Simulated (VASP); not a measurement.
# BiClO (P4/nmm) in VASP: single point with PBEsol

Aim: the single point of BiClO with PBEsol.

All numbers are computed with VASP 6.6.1; they aren't measurements. Logs are shortened: lines on timing, memory, paths and dates and some standing lists are left out, and cuts for length are marked.

### 1 The cell of the first run

It takes space group P4/nmm (No. 129, tetragonal). Conventional cell: a = 3.879 Å, b = 3.879 Å, c = 7.364 Å, α = 90.00°, β = 90.00°, γ = 90.00°. Bi (site symmetry 4mm) has 4 O at 2.31 Å and 4 Cl at 3.04 Å within 3.1 Å. Within 4.0 Å of Cl (site symmetry 4mm) lie 6 Bi at 3.04 to 3.84 Å and 4 O at 3.23 Å and 8 Cl at 3.52 to 3.88 Å. O (site symmetry -4m2) has 4 Bi at 2.31 Å and 4 O at 2.74 Å within 3.1 Å.

### 2 Single point, PBEsol

Input file INCAR:

```
ALGO = Normal
EDIFF = 1E-6
ENCUT = 600
GGA = PS
GGA_COMPAT = False
ISIF = 2
ISMEAR = 0
LASPH = True
LCHARG = False
LREAL = False
LWAVE = False
NBANDS = 37
NELM = 120
PREC = Accurate
SIGMA = 0.02
```

Input file KPOINTS:

```
k-points
0
Gamma
  6 6 4
```

Input file POSCAR:

```
BiClO
1.0
    3.8792605556      0.0000000000      0.0000000000
    0.0000000000      3.8792605556      0.0000000000
    0.0000000000      0.0000000000      7.3639176376
Bi Cl O
2 2 2
Direct
    0.5000000000      0.0000000000      0.3286935147
    0.0000000000      0.5000000000      0.6713064853
    0.0000000000      0.5000000000      0.1495137691
    0.5000000000      0.0000000000      0.8504862309
    0.0000000000      0.0000000000      0.5000000000
    0.5000000000      0.5000000000      0.5000000000
```

Potentials or basis: VASP PAW PBE potentials, release 64 (Bi_d, Cl, O).

Launch:

```
cat potpaw_PBE.64/Bi_d/POTCAR potpaw_PBE.64/Cl/POTCAR potpaw_PBE.64/O/POTCAR > POTCAR
mpirun -np 1 vasp_std > vasp.out
```

OUTCAR:

```text
EDIFF = 1E-6
   ENCUT = 600
   GGA = PS
   ISIF = 2
   ISMEAR = 0
   LASPH = True
   LREAL = False
   NELM = 120
   PREC = Accurate

 ion  position               nearest neighbor table
   1  0.500  0.000  0.329-   5 2.31   6 2.31   6 2.31   5 2.31   3 3.04   3 3.04   3 3.04   3 3.04
                             2 3.73   2 3.73   2 3.73   2 3.73
   2  0.000  0.500  0.671-   5 2.31   6 2.31   5 2.31   6 2.31   4 3.04   4 3.04   4 3.04   4 3.04
                             1 3.73   1 3.73   1 3.73   1 3.73
   3  0.000  0.500  0.150-   1 3.04   1 3.04   1 3.04   1 3.04
   4  0.500  0.000  0.850-   2 3.04   2 3.04   2 3.04   2 3.04
   5  0.000  0.000  0.500-   1 2.31   2 2.31   2 2.31   1 2.31
   6  0.500  0.500  0.500-   1 2.31   2 2.31   1 2.31   2 2.31

  LATTYP: Found a simple tetragonal cell.
 ALAT       =     3.8792605556
 C/A-ratio  =     1.8982786879

  Lattice vectors:

 A1 = (   3.8792605556,   0.0000000000,   0.0000000000)
 A2 = (   0.0000000000,   3.8792605556,   0.0000000000)
 A3 = (   0.0000000000,   0.0000000000,   7.3639176376)

Analysis of symmetry for initial positions (statically):
=====================================================================
 Subroutine PRICEL returns:
 Original cell was already a primitive cell.

 Routine SETGRP: Setting up the symmetry group for a
 simple tetragonal supercell.

 Subroutine GETGRP returns: Found 16 space group operations
 (whereof  8 operations were pure point group operations)
 out of a pool of 16 trial point group operations.

The static configuration has the point symmetry D_2d.
 The point group associated with its full space group is D_4h.

Analysis of symmetry for dynamics (positions and initial velocities):
=====================================================================
 Subroutine PRICEL returns:
 Original cell was already a primitive cell.

 Routine SETGRP: Setting up the symmetry group for a
 simple tetragonal supercell.

 Subroutine GETGRP returns: Found 16 space group operations
 (whereof  8 operations were pure point group operations)
 out of a pool of 16 trial point group operations.

The dynamic configuration has the point symmetry D_2d.
 The point group associated with its full space group is D_4h.

 Subroutine INISYM returns: Found 16 space group operations
 (whereof  8 operations are pure point group operations),
 and found     1 'primitive' translations

----------------------------------------------------------------------------------------

                                     Primitive cell

  volume of cell :     110.8171

  direct lattice vectors                    reciprocal lattice vectors
     3.879260556  0.000000000  0.000000000     0.257781086  0.000000000  0.000000000
     0.000000000  3.879260556  0.000000000     0.000000000  0.257781086  0.000000000
     0.000000000  0.000000000  7.363917638     0.000000000  0.000000000  0.135797282

  length of vectors
     3.879260556  3.879260556  7.363917638     0.257781086  0.257781086  0.135797282

  position of ions in fractional coordinates (direct lattice)
     0.500000000  0.000000000  0.328693515
     0.000000000  0.500000000  0.671306485
     0.000000000  0.500000000  0.149513769
     0.500000000  0.000000000  0.850486231
     0.000000000  0.000000000  0.500000000
     0.500000000  0.500000000  0.500000000

  ion indices of the primitive-cell ions
   primitive index   ion index
                 1           1
                 2           2
                 3           3
                 4           4
                 5           5
                 6           6

----------------------------------------------------------------------------------------

 KPOINTS: k-points

Automatic generation of k-mesh.
 Grid dimensions read from file:
 generate k-points for:    6    6    4

 Generating k-lattice:

  Cartesian coordinates                     Fractional coordinates (reciprocal lattice)
     0.042963514  0.000000000  0.000000000     0.166666667  0.000000000  0.000000000
     0.000000000  0.042963514  0.000000000     0.000000000  0.166666667  0.000000000
     0.000000000  0.000000000  0.033949320     0.000000000  0.000000000  0.250000000

  Length of vectors
     0.042963514  0.042963514  0.033949320

  Shift w.r.t. Gamma in fractional coordinates (k-lattice)
     0.000000000  0.000000000  0.000000000

 Subroutine IBZKPT returns following result:
 ===========================================

 Found     30 irreducible k-points:

 Following reciprocal coordinates:
            Coordinates               Weight
  0.000000  0.000000  0.000000      1.000000
  0.166667  0.000000  0.000000      4.000000
  0.333333  0.000000  0.000000      4.000000
  0.500000  0.000000  0.000000      2.000000
  0.166667  0.166667  0.000000      4.000000
  0.333333  0.166667  0.000000      8.000000
[... 16 lines left out ...]
  0.333333  0.000000  0.500000      4.000000
  0.500000  0.000000  0.500000      2.000000
 [... further k-points ...]
   k-points           NKPTS =     30   k-points in BZ     NKDIM =     30   number of bands    NBANDS=     37
   number of dos      NEDOS =    301   number of ions     NIONS =      6
   total plane-waves  NPLWV =  61440
   dimension x,y,z NGX =    32 NGY =   32 NGZ =   60
   dimension x,y,z NGXF=    64 NGYF=   64 NGZF=  120
   ions per type =               2   2   2
   NGX,Y,Z   is equivalent  to a cutoff of  13.71, 13.71, 13.55 a.u.
   NGXF,Y,Z  is equivalent  to a cutoff of  27.43, 27.43, 27.09 a.u.
 SYSTEM =  unknown system
   PREC   = accura    normal or accurate (medium, high low for compatibility)
   ISTART =      0    job   : 0-new  1-cont  2-samecut
   ICHARG =      2    charge: 1-file 2-atom 10-const
   ISPIN  =      1    spin polarized calculation?
   LNONCOLLINEAR =      F non collinear calculations
   LSORBIT =      F    spin-orbit coupling
   LASPH  =      T    aspherical Exc in radial PAW
   ENCUT  =  600.0 eV  44.10 Ry    6.64 a.u.   7.75  7.75 14.71*2*pi/ulx,y,z
   NELM   =    120;   NELMIN=  2; NELMDL= -5     # of ELM steps
   EDIFF  = 0.1E-05   stopping-criterion for ELM
   LREAL  =      F    real-space projection
   EDIFFG = 0.1E-04   stopping-criterion for IOM
   NSW    =      0    number of steps for IOM
   IBRION =     -1    ionic relax: 0-MD 1-quasi-New 2-CG
   NFREE  =      0    steps in history (QN), initial steepest desc. (CG)
   ISIF   =      2    stress and relaxation
   ISYM   =      2    0-nonsym 1-usesym 2-fastsym
   POTIM  = 0.5000    time-step for ionic-motion
   TEBEG  =    0.0;   TEEND  =   0.0 temperature during run
   PSTRESS=    0.0 pullay stress
   NELECT =      56.0000    total number of electrons
   NUPDOWN=      -1.0000    fix difference up-down
   EMIN   =  10.00;   EMAX   =-10.00  energy-range for DOS
   EFERMI =   0.00;   METHOD = LEGACY
   ISMEAR =     0;   SIGMA  =   0.02  broadening in eV -4-tet -1-fermi 0-gaus
   EFERMI_NEDOS =   21; number of points for ismear=-14 and -15
   IALGO  =     38    algorithm
   IMIX   =      4    mixing-type and parameters
     AMIX     =   0.40;   BMIX     =  1.00
     AMIX_MAG =   1.60;   BMIX_MAG =  1.00
  volume/ion in A,a.u.               =      18.47       124.64
  Fermi-wavevector in a.u.,A,eV,Ry     =   1.303973  2.464151 23.134603  1.700345
  Thomas-Fermi vector in A             =   2.434940
   LORBIT       =      0    0 simple, 1 ext, 2 COOP (PROOUT), +10 PAW based schemes
   GGA     = PS    functional components
   LHFCALC =     F    Hartree Fock is set to
   AEXX    =    0.0000 exact exchange contribution
   IVDW    =     0    specifies the selected vdW correction
   LEPSILON=     F    determine dielectric tensor
   LRPA    =     F    only Hartree local field effects (RPA)
 non-spin polarized calculation
 Gauss-broadening in eV      SIGMA  =   0.02
  energy-cutoff  :      600.00
  volume of cell :      110.82
 maximum number of plane-waves:      3765
 NGX is ok and might be reduce to    32
   NGX = 15   NGY = 15   NGZ = 29

 number of electron      55.9999986 magnetization

 Free energy of the ion-electron system (eV)
  ---------------------------------------------------
  ext. energy  EPLUGINS =         0.00000000
  ---------------------------------------------------
  free energy    TOTEN  =       -30.87324791 eV

  energy without entropy =      -30.87324791  energy(sigma->0) =      -30.87324791

 E-fermi :   4.8170     XC(G=0): -10.5526

 val. band max:        4.6659999484   @ k =   0.3333   0.0000   0.5000
 cond. band min:       7.2335769322   @ k =   0.0000   0.0000   0.5000
 fundamental gap:      2.5675769838
 Fermi energy:         4.8170364358

 k-point     1 :       0.0000    0.0000    0.0000
  band No.  band energies     occupation
      1     -17.1443      2.00000
      2     -16.9372      2.00000
      3     -16.9372      2.00000
      4     -16.9334      2.00000
      5     -16.9270      2.00000
      6     -16.8919      2.00000
[... 29 lines left out ...]
     36      13.7697      0.00000
     37      14.0543      0.00000

 k-point     2 :       0.1667    0.0000    0.0000
  band No.  band energies     occupation
      1     -17.1351      2.00000
      2     -16.9369      2.00000
      3     -16.9346      2.00000
      4     -16.9305      2.00000
      5     -16.9149      2.00000
      6     -16.8986      2.00000
[... 29 lines left out ...]
     36      14.1281      0.00000
     37      14.2855      0.00000

 k-point     3 :       0.3333    0.0000    0.0000
  band No.  band energies     occupation
      1     -17.1138      2.00000
      2     -16.9994      2.00000
      3     -16.9309      2.00000
      4     -16.9285      2.00000
      5     -16.9117      2.00000
      6     -16.9059      2.00000
[... 29 lines left out ...]
     36      14.2832      0.00000
     37      14.7264      0.00000
[... 761 lines left out ...]
 k-point    23 :       0.3333    0.0000    0.5000
  band No.  band energies     occupation
      1     -17.1138      2.00000
      2     -16.9995      2.00000
      3     -16.9314      2.00000
      4     -16.9285      2.00000
      5     -16.9122      2.00000
      6     -16.9061      2.00000
[... 29 lines left out ...]
     36      15.2869      0.00000
     37      15.4194      0.00000

 k-point    24 :       0.5000    0.0000    0.5000
  band No.  band energies     occupation
      1     -17.0730      2.00000
      2     -17.0730      2.00000
      3     -16.9211      2.00000
      4     -16.9211      2.00000
      5     -16.9201      2.00000
      6     -16.9201      2.00000
[... 29 lines left out ...]
     36      14.8321      0.00000
     37      15.6434      0.00000

 [... further k-points ...]
[... 5 lines left out ...]
  --------------------------------------------------------------------------------------
  -------------------------------------------------------------------------------------
  Total        0.0662856      0.0662856      0.0722259      0.0000000      0.0000000      0.0000000
  in kB        0.9583474      0.9583474      1.0442317      0.0000000      0.0000000      0.0000000
  external PRESSURE =       0.9869755 kB  Pullay stress =       0.0000000 kB

 VOLUME and BASIS-vectors are now :
 -----------------------------------------------------------------------------
  energy-cutoff  :      600.00
  volume of cell :      110.82
      direct lattice vectors                 reciprocal lattice vectors
     3.879260556  0.000000000  0.000000000     0.257781086  0.000000000  0.000000000
     0.000000000  3.879260556  0.000000000     0.000000000  0.257781086  0.000000000
     0.000000000  0.000000000  7.363917638     0.000000000  0.000000000  0.135797282

 POSITION                                       TOTAL-FORCE (eV/Angst)
 -----------------------------------------------------------------------------------
      1.93963      0.00000      2.42047         0.000000     -0.000000     -0.051946
      0.00000      1.93963      4.94345         0.000000     -0.000000      0.051946
      0.00000      1.93963      1.10101         0.000000     -0.000000     -0.000974
      1.93963      0.00000      6.26291        -0.000000      0.000000      0.000974
      0.00000      0.00000      3.68196         0.000000     -0.000000      0.000000
      1.93963      1.93963      3.68196         0.000000      0.000000      0.000000
 -----------------------------------------------------------------------------------
    total drift:                                0.000000      0.000000      0.000000

  FREE ENERGIE OF THE ION-ELECTRON SYSTEM (eV)
  ---------------------------------------------------
  free  energy   TOTEN  =       -30.8732479133 eV

  energy  without entropy=      -30.8732479133  energy(sigma->0) =      -30.87324791
```

It took 3.9 min on 1 thread of Intel Xeon 8481C, shared host; peak memory 0.31 GiB.

Results:

- Free energy: -30.8732 eV
- Pressure: 0.1 GPa
- Largest force: 0.052 eV/Å
- Band gap on the k mesh: 2.57 eV (least direct gap 2.91 eV)

Forces in eV/Å, atoms in the order of the input:
```
Bi   0.000  0.000 -0.052
Bi   0.000  0.000  0.052
Cl   0.000  0.000 -0.001
Cl   0.000  0.000  0.001
O    0.000  0.000  0.000
O    0.000  0.000  0.000
```

Levels at points of the mesh, in eV from the valence-band top:
| k point | band 26 | band 27 | band 28 | band 29 | band 30 | band 31 |
| --- | --- | --- | --- | --- | --- | --- |
| (0.00, 0.00, 0.00) | -1.06 | -0.94 | -0.76 | 3.08 | 3.76 | 5.37 |
| (0.50, 0.00, 0.00) | -0.90 | -0.03 | -0.03 | 4.58 | 4.58 | 5.22 |
| (0.50, 0.50, 0.00) | -0.71 | -0.58 | -0.58 | 4.13 | 4.13 | 5.83 |
| (0.00, 0.00, 0.50) | -0.81 | -0.37 | -0.35 | 2.57 | 2.97 | 5.38 |
| (0.50, 0.00, 0.50) | -0.69 | -0.03 | -0.03 | 4.38 | 4.38 | 5.30 |
| (0.50, 0.50, 0.50) | -1.40 | -0.58 | -0.58 | 4.54 | 4.54 | 6.07 |

Caveat: the PAW data sets were made with another functional, which shifts forces and pressure a little; spin-orbit coupling is left out, which moves the levels of the heavy elements. A k mesh can miss the band edges.
